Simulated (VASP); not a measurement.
# MgSi11N15 (a cell with a defect) in VASP: notebook

MgSi11N15 (a cell with a defect) is run at these levels: PBE; tasks: single point.

Program: VASP 6.6.1. These are calculated values, not measurements. Logs are shortened: lines on timing, memory, paths and dates and some standing lists are left out, and cuts for length are marked.

**1. The cell of the first run**

The cell holds a defect, 27 atoms: a = 7.663 Å, b = 7.663 Å, c = 5.852 Å, α = 90.00°, β = 90.00°, γ = 120.00°.

**2. Single point, PBE**

The input, INCAR:

```
PREC = Accurate
ENCUT = 520
EDIFF = 1E-6
ISMEAR = 0
SIGMA = 0.01
LREAL = F
LASPH = T
NELM = 120
ALGO = Normal
ISIF = 2
LWAVE = F
LCHARG = T
GGA = PE
LELF = T
LVHAR = T
NBANDS = 80
NELECT = 122.0
GGA_COMPAT = F
```

The input, KPOINTS:

```
Automatic mesh
0
Gamma
  1 1 1
  0.25 0.25 0.25
```

The input, POSCAR:

```
MgSi11N15
1.0
    7.6633883300      0.0000000000      0.0000000000
   -3.8316941700      6.6366889800      0.0000000000
    0.0000000000      0.0000000000      5.8522780000
Si N Mg
11 15 1
Direct
    0.2305232370      0.8238074124      0.3768997457
    0.3901494808      0.2282395295      0.1268385841
    0.8200681499      0.5882924999      0.1260087888
    0.1776086843      0.4061053100      0.3696648765
    0.5916887331      0.7657816376      0.3745270733
    0.7659822921      0.1760504384      0.1258706847
    0.2302094131      0.8236566406      0.8715376977
    0.8296652206      0.5852154256      0.6251177781
    0.1787105536      0.4069954576      0.8794172249
    0.5917554427      0.7664693049      0.8737119413
    0.7756664424      0.1841409506      0.6246211700
    0.3347515254      0.6670676512      0.3674577189
    0.6568075630      0.3278819472      0.1288267653
    0.9659605106      0.6608893739      0.3712092751
    0.2934247215      0.9652033604      0.1244356123
    0.6795263704      0.7109576285      0.1240935646
    0.3262078798      0.3063228446      0.3613631512
    0.0237146379      0.3372950641      0.1238097075
    0.7020985389      0.0319672173      0.3782057693
    0.3349684786      0.6677065812      0.8762406092
    0.9651773018      0.6605124219      0.8801001089
    0.2919087165      0.9508474175      0.6245061410
    0.6730653830      0.6958330273      0.6246973301
    0.3322747256      0.3121877601      0.8923846217
    0.0346327974      0.3369769649      0.6249883005
    0.7001840549      0.0333983244      0.8725038283
    0.4366024755      0.2468644784      0.6259619309
```

Potentials or basis: VASP PAW PBE potentials, release 64 (Si, N, Mg).

Launch:

```sh
$ cat potpaw_PBE.64/Si/POTCAR potpaw_PBE.64/N/POTCAR potpaw_PBE.64/Mg/POTCAR > POTCAR
$ mpirun -np 1 vasp_std > vasp.out
```

OUTCAR:

```text
PREC = Accurate
   ENCUT = 520
   EDIFF = 1E-6
   ISMEAR = 0
   LREAL = F
   LASPH = T
   NELM = 120
   ISIF = 2
   GGA = PE
   NELECT = 122.0

 ion  position               nearest neighbor table
   1  0.231  0.824  0.377-  22 1.68  12 1.74  15 1.75  14 1.77   7 2.89   7 2.96   5 3.01   4 3.02
                             8 3.05   2 3.07   3 3.10  27 3.16
   2  0.390  0.228  0.127-  17 1.67  24 1.67  15 1.77  13 1.79  27 2.94  27 2.95   4 2.96   9 2.97
                             3 3.06   1 3.07   7 3.09   6 3.10
   3  0.820  0.588  0.126-  14 1.73  21 1.73  13 1.75  16 1.75   8 2.92   8 2.93   6 2.97   2 3.06
                             5 3.07  10 3.08   1 3.10   7 3.11
   4  0.178  0.406  0.370-  17 1.66  12 1.74  18 1.77  25 1.77   9 2.87   2 2.96   9 2.98   5 2.99
                             1 3.02  11 3.06   6 3.09  27 3.18
   5  0.592  0.766  0.375-  12 1.72  16 1.75  19 1.78  23 1.78  10 2.92  10 2.93   4 2.99   1 3.01
                             3 3.07   6 3.10  11 3.14   8 3.15
   6  0.766  0.176  0.126-  18 1.73  13 1.74  26 1.76  19 1.76  11 2.92  11 2.93   3 2.97   4 3.09
                             5 3.10   2 3.10   9 3.10  10 3.10
   7  0.230  0.824  0.872-  22 1.67  20 1.74  15 1.75  21 1.78   1 2.89   1 2.96  10 3.01   9 3.02
                             8 3.04   2 3.09   3 3.11  27 3.16
   8  0.830  0.585  0.625-  14 1.74  21 1.74  23 1.78  27 2.83  11 2.89   3 2.92   3 2.93   7 3.04
                             1 3.05  10 3.15   5 3.15
   9  0.179  0.407  0.879-  24 1.67  20 1.74  18 1.76  25 1.77   4 2.87   2 2.97  10 2.98   4 2.98
                             7 3.02  11 3.07   6 3.10  27 3.17
  10  0.592  0.766  0.874-  20 1.72  16 1.75  23 1.77  26 1.78   5 2.92   5 2.93   9 2.98   7 3.01
                             3 3.08   6 3.10  11 3.14   8 3.15
  11  0.776  0.184  0.625-  25 1.73  19 1.76  26 1.76  27 2.87   8 2.89   6 2.92   6 2.93   4 3.06
                             9 3.07  10 3.14   5 3.14
  12  0.335  0.667  0.367-   5 1.72   4 1.74   1 1.74
  13  0.657  0.328  0.129-   6 1.74   3 1.75   2 1.79
  14  0.966  0.661  0.371-   3 1.73   8 1.74   1 1.77
  15  0.293  0.965  0.124-   1 1.75   7 1.75   2 1.77
  16  0.680  0.711  0.124-   3 1.75   5 1.75  10 1.75
  17  0.326  0.306  0.361-   4 1.66   2 1.67  27 1.93
  18  0.024  0.337  0.124-   6 1.73   9 1.76   4 1.77
  19  0.702  0.032  0.378-   6 1.76  11 1.76   5 1.78
  20  0.335  0.668  0.876-  10 1.72   7 1.74   9 1.74
  21  0.965  0.661  0.880-   3 1.73   8 1.74   7 1.78
  22  0.292  0.951  0.625-   7 1.67   1 1.68  27 1.96
  23  0.673  0.696  0.625-  10 1.77   5 1.78   8 1.78
  24  0.332  0.312  0.892-   9 1.67   2 1.67  27 1.93
  25  0.035  0.337  0.625-  11 1.73   9 1.77   4 1.77
  26  0.700  0.033  0.873-   6 1.76  11 1.76  10 1.78
  27  0.437  0.247  0.626-  17 1.93  24 1.93  22 1.96   8 2.83  11 2.87   2 2.94   2 2.95   7 3.16
                             1 3.16   9 3.17   4 3.18

  LATTYP: Found a hexagonal cell.
 ALAT       =     7.6633883300
 C/A-ratio  =     0.7636671597

  Lattice vectors:

 A1 = (   7.6633883300,   0.0000000000,   0.0000000000)
 A2 = (  -3.8316941700,   6.6366889800,   0.0000000000)
 A3 = (   0.0000000000,   0.0000000000,   5.8522780000)

Analysis of symmetry for initial positions (statically):
=====================================================================
 Subroutine PRICEL returns:
 Original cell was already a primitive cell.

 Routine SETGRP: Setting up the symmetry group for a
 hexagonal supercell.

 Subroutine GETGRP returns: Found  1 space group operations
 (whereof  1 operations were pure point group operations)
 out of a pool of 24 trial point group operations.

The static configuration has the point symmetry C_1 .

Analysis of symmetry for dynamics (positions and initial velocities):
=====================================================================
 Subroutine PRICEL returns:
 Original cell was already a primitive cell.

 Routine SETGRP: Setting up the symmetry group for a
 hexagonal supercell.

 Subroutine GETGRP returns: Found  1 space group operations
 (whereof  1 operations were pure point group operations)
 out of a pool of 24 trial point group operations.

The dynamic configuration has the point symmetry C_1 .

 Subroutine INISYM returns: Found  1 space group operations
 (whereof  1 operations are pure point group operations),
 and found     1 'primitive' translations

----------------------------------------------------------------------------------------

                                     Primitive cell

  volume of cell :     297.6441

  direct lattice vectors                    reciprocal lattice vectors
     7.663388330  0.000000000  0.000000000     0.130490582  0.075338772  0.000000000
    -3.831694170  6.636688980  0.000000000     0.000000000  0.150677545  0.000000000
     0.000000000  0.000000000  5.852278000     0.000000000  0.000000000  0.170873632

  length of vectors
     7.663388330  7.663388339  5.852278000     0.150677545  0.150677545  0.170873632

  position of ions in fractional coordinates (direct lattice)
     0.230523237  0.823807412  0.376899746
     0.390149481  0.228239530  0.126838584
     0.820068150  0.588292500  0.126008789
     0.177608684  0.406105310  0.369664877
     0.591688733  0.765781638  0.374527073
     0.765982292  0.176050438  0.125870685
[... 19 lines left out ...]
     0.700184055  0.033398324  0.872503828
     0.436602476  0.246864478  0.625961931

  ion indices of the primitive-cell ions
   primitive index   ion index
                 1           1
                 2           2
                 3           3
                 4           4
                 5           5
                 6           6
[... 19 lines left out ...]
                26          26
                27          27

----------------------------------------------------------------------------------------

 KPOINTS: Automatic mesh

Automatic generation of k-mesh.
 Grid dimensions read from file:
 generate k-points for:    1    1    1

 Generating k-lattice:

  Cartesian coordinates                     Fractional coordinates (reciprocal lattice)
     0.130490582  0.075338772  0.000000000     1.000000000  0.000000000  0.000000000
     0.000000000  0.150677545  0.000000000     0.000000000  1.000000000  0.000000000
     0.000000000  0.000000000  0.170873632     0.000000000  0.000000000  1.000000000

  Length of vectors
     0.150677545  0.150677545  0.170873632

  Shift w.r.t. Gamma in fractional coordinates (k-lattice)
     0.250000000  0.250000000  0.250000000

 Subroutine IBZKPT returns following result:
 ===========================================

 Found      6 irreducible k-points:

 Following reciprocal coordinates:
            Coordinates               Weight
  0.250000  0.250000  0.250000      2.000000
 -0.250000  0.500000  0.250000      2.000000
  0.500000  0.250000  0.250000      2.000000
 -0.250000 -0.250000  0.250000      2.000000
  0.250000  0.500000  0.250000      2.000000
  0.500000 -0.250000  0.250000      2.000000
   k-points           NKPTS =      6   k-points in BZ     NKDIM =      6   number of bands    NBANDS=     80
   number of dos      NEDOS =    301   number of ions     NIONS =     27
   total plane-waves  NPLWV = 172800
   dimension x,y,z NGX =    60 NGY =   60 NGZ =   48
   dimension x,y,z NGXF=   120 NGYF=  120 NGZF=   96
   ions per type =              11  15   1
   NGX,Y,Z   is equivalent  to a cutoff of  13.02, 13.02, 13.64 a.u.
   NGXF,Y,Z  is equivalent  to a cutoff of  26.03, 26.03, 27.27 a.u.
 SYSTEM =  unknown system
   PREC   = accura    normal or accurate (medium, high low for compatibility)
   ISTART =      0    job   : 0-new  1-cont  2-samecut
   ICHARG =      2    charge: 1-file 2-atom 10-const
   ISPIN  =      1    spin polarized calculation?
   LNONCOLLINEAR =      F non collinear calculations
   LSORBIT =      F    spin-orbit coupling
   LASPH  =      T    aspherical Exc in radial PAW
   ENCUT  =  520.0 eV  38.22 Ry    6.18 a.u.  14.25 14.25 10.88*2*pi/ulx,y,z
   NELM   =    120;   NELMIN=  2; NELMDL= -5     # of ELM steps
   EDIFF  = 0.1E-05   stopping-criterion for ELM
   LREAL  =      F    real-space projection
   EDIFFG = 0.1E-04   stopping-criterion for IOM
   NSW    =      0    number of steps for IOM
   IBRION =     -1    ionic relax: 0-MD 1-quasi-New 2-CG
   NFREE  =      0    steps in history (QN), initial steepest desc. (CG)
   ISIF   =      2    stress and relaxation
   ISYM   =      2    0-nonsym 1-usesym 2-fastsym
   POTIM  = 0.5000    time-step for ionic-motion
   TEBEG  =    0.0;   TEEND  =   0.0 temperature during run
   PSTRESS=    0.0 pullay stress
   NELECT =     122.0000    total number of electrons
   NUPDOWN=      -1.0000    fix difference up-down
   EMIN   =  10.00;   EMAX   =-10.00  energy-range for DOS
   EFERMI =   0.00;   METHOD = LEGACY
   ISMEAR =     0;   SIGMA  =   0.01  broadening in eV -4-tet -1-fermi 0-gaus
   EFERMI_NEDOS =   21; number of points for ismear=-14 and -15
   IALGO  =     38    algorithm
   IMIX   =      4    mixing-type and parameters
     AMIX     =   0.40;   BMIX     =  1.00
     AMIX_MAG =   1.60;   BMIX_MAG =  1.00
  volume/ion in A,a.u.               =      11.02        74.39
  Fermi-wavevector in a.u.,A,eV,Ry     =   1.216081  2.298059 20.121003  1.478852
  Thomas-Fermi vector in A             =   2.351446
   LORBIT       =      0    0 simple, 1 ext, 2 COOP (PROOUT), +10 PAW based schemes
   GGA     = PE    functional components
   LHFCALC =     F    Hartree Fock is set to
   AEXX    =    0.0000 exact exchange contribution
   IVDW    =     0    specifies the selected vdW correction
   LEPSILON=     F    determine dielectric tensor
   LRPA    =     F    only Hartree local field effects (RPA)
 non-spin polarized calculation
 Gauss-broadening in eV      SIGMA  =   0.01
  energy-cutoff  :      520.00
  volume of cell :      297.64
 maximum number of plane-waves:      8005
 NGX is ok and might be reduce to    60
   NGX = 29   NGY = 29   NGZ = 21

 number of electron     121.9999999 magnetization

 Free energy of the ion-electron system (eV)
  ---------------------------------------------------
  ext. energy  EPLUGINS =         0.00000000
  ---------------------------------------------------
  free energy    TOTEN  =      -204.98717898 eV

  energy without entropy =     -204.98717898  energy(sigma->0) =     -204.98717898

 E-fermi :   6.0895     XC(G=0): -10.5881

 val. band max:        6.0202160462   @ k =  -0.2500  -0.2500   0.2500
 cond. band min:       8.6484678855   @ k =  -0.2500  -0.2500   0.2500
 fundamental gap:      2.6282518393
 Fermi energy:         6.0895156186

 k-point     1 :       0.2500    0.2500    0.2500
  band No.  band energies     occupation
      1     -11.4316      2.00000
      2     -11.0257      2.00000
      3     -10.6000      2.00000
      4     -10.1846      2.00000
      5      -9.9087      2.00000
      6      -9.7082      2.00000
[... 65 lines left out ...]
     72      12.3787      0.00000
     73      12.4663      0.00000

 k-point     2 :      -0.2500    0.5000    0.2500
  band No.  band energies     occupation
      1     -11.4405      2.00000
      2     -11.0759      2.00000
      3     -10.4970      2.00000
      4     -10.1767      2.00000
      5      -9.8656      2.00000
      6      -9.7062      2.00000
[... 296 lines left out ...]
 k-point     6 :       0.5000   -0.2500    0.2500
  band No.  band energies     occupation
      1     -11.4163      2.00000
      2     -11.0685      2.00000
      3     -10.5775      2.00000
      4     -10.1541      2.00000
      5      -9.9253      2.00000
      6      -9.6723      2.00000
[... 65 lines left out ...]
     72      12.3659      0.00000
     73      12.5193      0.00000
 [bands above 73 left out]

------------------------ aborting loop because EDIFF is reached ----------------------------------------

  FORCE on cell =-STRESS in cart. coord.  units (eV):
  Direction    XX          YY          ZZ          XY          YZ          ZX
  --------------------------------------------------------------------------------------
  -------------------------------------------------------------------------------------
  Total       16.4117631     11.6608973     17.3316170     -0.8022454     -0.0204170      0.0604124
  in kB       88.3422744     62.7690140     93.2937216     -4.3183773     -0.1099017      0.3251915
  external PRESSURE =      81.4683366 kB  Pullay stress =       0.0000000 kB

 VOLUME and BASIS-vectors are now :
 -----------------------------------------------------------------------------
  energy-cutoff  :      520.00
  volume of cell :      297.64
      direct lattice vectors                 reciprocal lattice vectors
     7.663388330  0.000000000  0.000000000     0.130490582  0.075338772  0.000000000
    -3.831694170  6.636688980  0.000000000     0.000000000  0.150677545  0.000000000
     0.000000000  0.000000000  5.852278000     0.000000000  0.000000000  0.170873632

 POSITION                                       TOTAL-FORCE (eV/Angst)
 -----------------------------------------------------------------------------------
     -1.38999      5.46735      2.20572         0.027644     -0.046122      0.000321
      2.11532      1.51475      0.74229        -0.079563      0.113887     -0.067603
      4.03034      3.90431      0.73744        -0.065163     -0.028022     -0.058574
     -0.19499      2.69519      2.16338        -0.024659      0.032586      0.016819
      1.60010      5.08225      2.19184         0.048332     -0.007120      0.056068
      5.19545      1.16839      0.73663         0.092329      0.029948     -0.063272
[... 19 lines left out ...]
      5.23781      0.22165      5.10613         0.051387     -0.060169      0.148048
      2.39995      1.63836      3.66330         0.008823     -0.001237      0.033095
 -----------------------------------------------------------------------------------
    total drift:                                0.000662      0.000151     -0.000232

  FREE ENERGIE OF THE ION-ELECTRON SYSTEM (eV)
  ---------------------------------------------------
  free  energy   TOTEN  =      -204.9871789797 eV

  energy  without entropy=     -204.9871789797  energy(sigma->0) =     -204.98717898
```

Run time: 5.1 min. Hardware: 1 thread of Intel Xeon Platinum 8488C (Sapphire Rapids), shared host; peak memory 0.46 GiB.

What came out:

```yaml
Free_energy: -204.9872 eV
Largest_force: 0.286 eV/Å
```

Forces on the atoms (eV/Å):
```
Si   0.028 -0.046  0.000
Si  -0.080  0.114 -0.068
Si  -0.065 -0.028 -0.059
Si  -0.025  0.033  0.017
Si   0.048 -0.007  0.056
Si   0.092  0.030 -0.063
Si  -0.001 -0.043  0.087
Si   0.079 -0.006  0.068
Si   0.065 -0.023 -0.035
Si   0.042  0.016  0.007
Si   0.089  0.048  0.091
N   -0.061  0.001  0.075
N    0.058  0.050 -0.033
N   -0.002  0.010  0.174
N    0.000 -0.093 -0.009
N    0.004 -0.020  0.056
N    0.088  0.022 -0.174
N   -0.105 -0.113  0.086
N   -0.063  0.095 -0.221
N   -0.077 -0.014  0.086
N    0.064  0.029 -0.277
N   -0.006  0.077 -0.047
N   -0.110  0.017 -0.061
N   -0.058 -0.049  0.075
N   -0.065 -0.039 -0.012
N    0.051 -0.060  0.148
Mg   0.009 -0.001  0.033
```

Levels at points of the mesh, in eV from the Fermi level:
```
           k point  band 58  band 59  band 60  band 61  band 62  band 63  band 64  band 65
(0.25, 0.25, 0.25)    -0.72    -0.60    -0.43    -0.08     2.57     4.18     4.56     4.98
```

Caveat: the cell carries a net charge on a neutralising background, which shifts energy and pressure; the cell is charged against a uniform background, so pressure and absolute levels hang on convention.

**3. Single point, PBE**

The input, INCAR:

```
SYSTEM = MgSi11N15
  PREC = Accurate
  ENCUT = 520
  EDIFF = 1E-6
  ISMEAR = 0
  SIGMA = 0.01
  LREAL = .False.
  LASPH = .True.
  NELM = 120
  ALGO = Normal
  ISIF = 2
  LWAVE = .False.
  LCHARG = .False.
  GGA = PE
  NELECT = 120.0
  NBANDS = 80
  GGA_COMPAT = .False.
```

KPOINTS is that of step 2.

The input, POSCAR:

```
MgSi11N15
1.0
    7.6633883300      0.0000000000      0.0000000000
   -3.8316941700      6.6366889800      0.0000000000
    0.0000000000      0.0000000000      5.8522780000
Si N Mg
11 15 1
Direct
    0.2208089122      0.8105313050      0.3619970654
    0.3962710170      0.2309731571      0.1261884316
    0.8070595314      0.5828583100      0.1262671170
    0.1764732070      0.3961853876      0.3702615505
    0.5837738772      0.7674758545      0.3641201385
    0.7654007593      0.1832859015      0.1256541198
    0.2208205717      0.8103041852      0.8875187904
    0.9358241320      0.7457025595      0.6256218439
    0.1775512186      0.3963284469      0.8783473404
    0.5839877174      0.7680573936      0.8846096755
    0.8092370522      0.0882310188      0.6247568387
    0.3278601234      0.6603640355      0.3784206520
    0.6554755262      0.3278900921      0.1297957119
    0.9573555268      0.6589934507      0.3645202579
    0.2981866413      0.9654068989      0.1249247272
    0.6707242959      0.7072813475      0.1244496832
    0.3407078012      0.3139345895      0.3639396675
    0.0252951566      0.3288159804      0.1237392918
    0.6845350287      0.0303351720      0.3693161155
    0.3280906748      0.6603786491      0.8650511800
    0.9568403422      0.6591481837      0.8872925486
    0.2126193387      0.9179141757      0.6252266426
    0.7230828720      0.7809586284      0.6248120779
    0.3446547651      0.3171069138      0.8878307212
    0.0288869453      0.3092830088      0.6248723700
    0.6836930615      0.0315446320      0.8800309780
    0.4181172343      0.2173773922      0.6254344629
```

Potentials or basis: VASP PAW PBE potentials, release 64 (Si, N, Mg).

Launch:

```sh
$ cat potpaw_PBE.64/Si/POTCAR potpaw_PBE.64/N/POTCAR potpaw_PBE.64/Mg/POTCAR > POTCAR
$ mpirun -np 1 vasp_std > vasp.out
```

It took 4.2 min on 1 thread of Intel Xeon Platinum 8488C (Sapphire Rapids), shared host; peak memory 0.46 GiB.

The run converged. Its results:

- Free energy: -218.9417 eV
- Largest force: 0.155 eV/Å

Forces in eV/Å, atoms in the order of the input:
```
Si  -0.083 -0.045  0.049
Si  -0.059  0.105 -0.040
Si  -0.022 -0.052 -0.044
Si  -0.030  0.011  0.004
Si   0.067 -0.038  0.004
Si   0.082  0.056 -0.085
Si  -0.049 -0.073  0.021
Si   0.041 -0.056  0.010
Si  -0.004  0.019 -0.010
Si   0.035 -0.065  0.029
Si   0.045  0.105  0.036
N   -0.041 -0.044  0.072
N    0.065  0.087 -0.059
N   -0.006  0.072  0.033
N    0.021 -0.086 -0.025
N    0.011 -0.003  0.022
N    0.066  0.001 -0.094
N   -0.099 -0.082  0.062
N   -0.030  0.104 -0.058
N   -0.048  0.010  0.086
N    0.056  0.068 -0.106
N    0.076  0.052 -0.021
N   -0.083  0.009  0.009
N    0.014 -0.045  0.050
N    0.000 -0.153 -0.028
N    0.005  0.041  0.069
Mg  -0.031  0.000  0.013
```

Levels at points of the mesh, in eV from the Fermi level:
| k point | band 58 | band 59 | band 60 | band 61 | band 62 | band 63 |
| --- | --- | --- | --- | --- | --- | --- |
| (0.25, 0.25, 0.25) | -0.70 | -0.27 | -0.11 | 3.55 | 3.79 | 4.53 |

Caveat: the cell carries a net charge on a neutralising background, which shifts energy and pressure; the cell is charged against a uniform background, so pressure and absolute levels hang on convention.
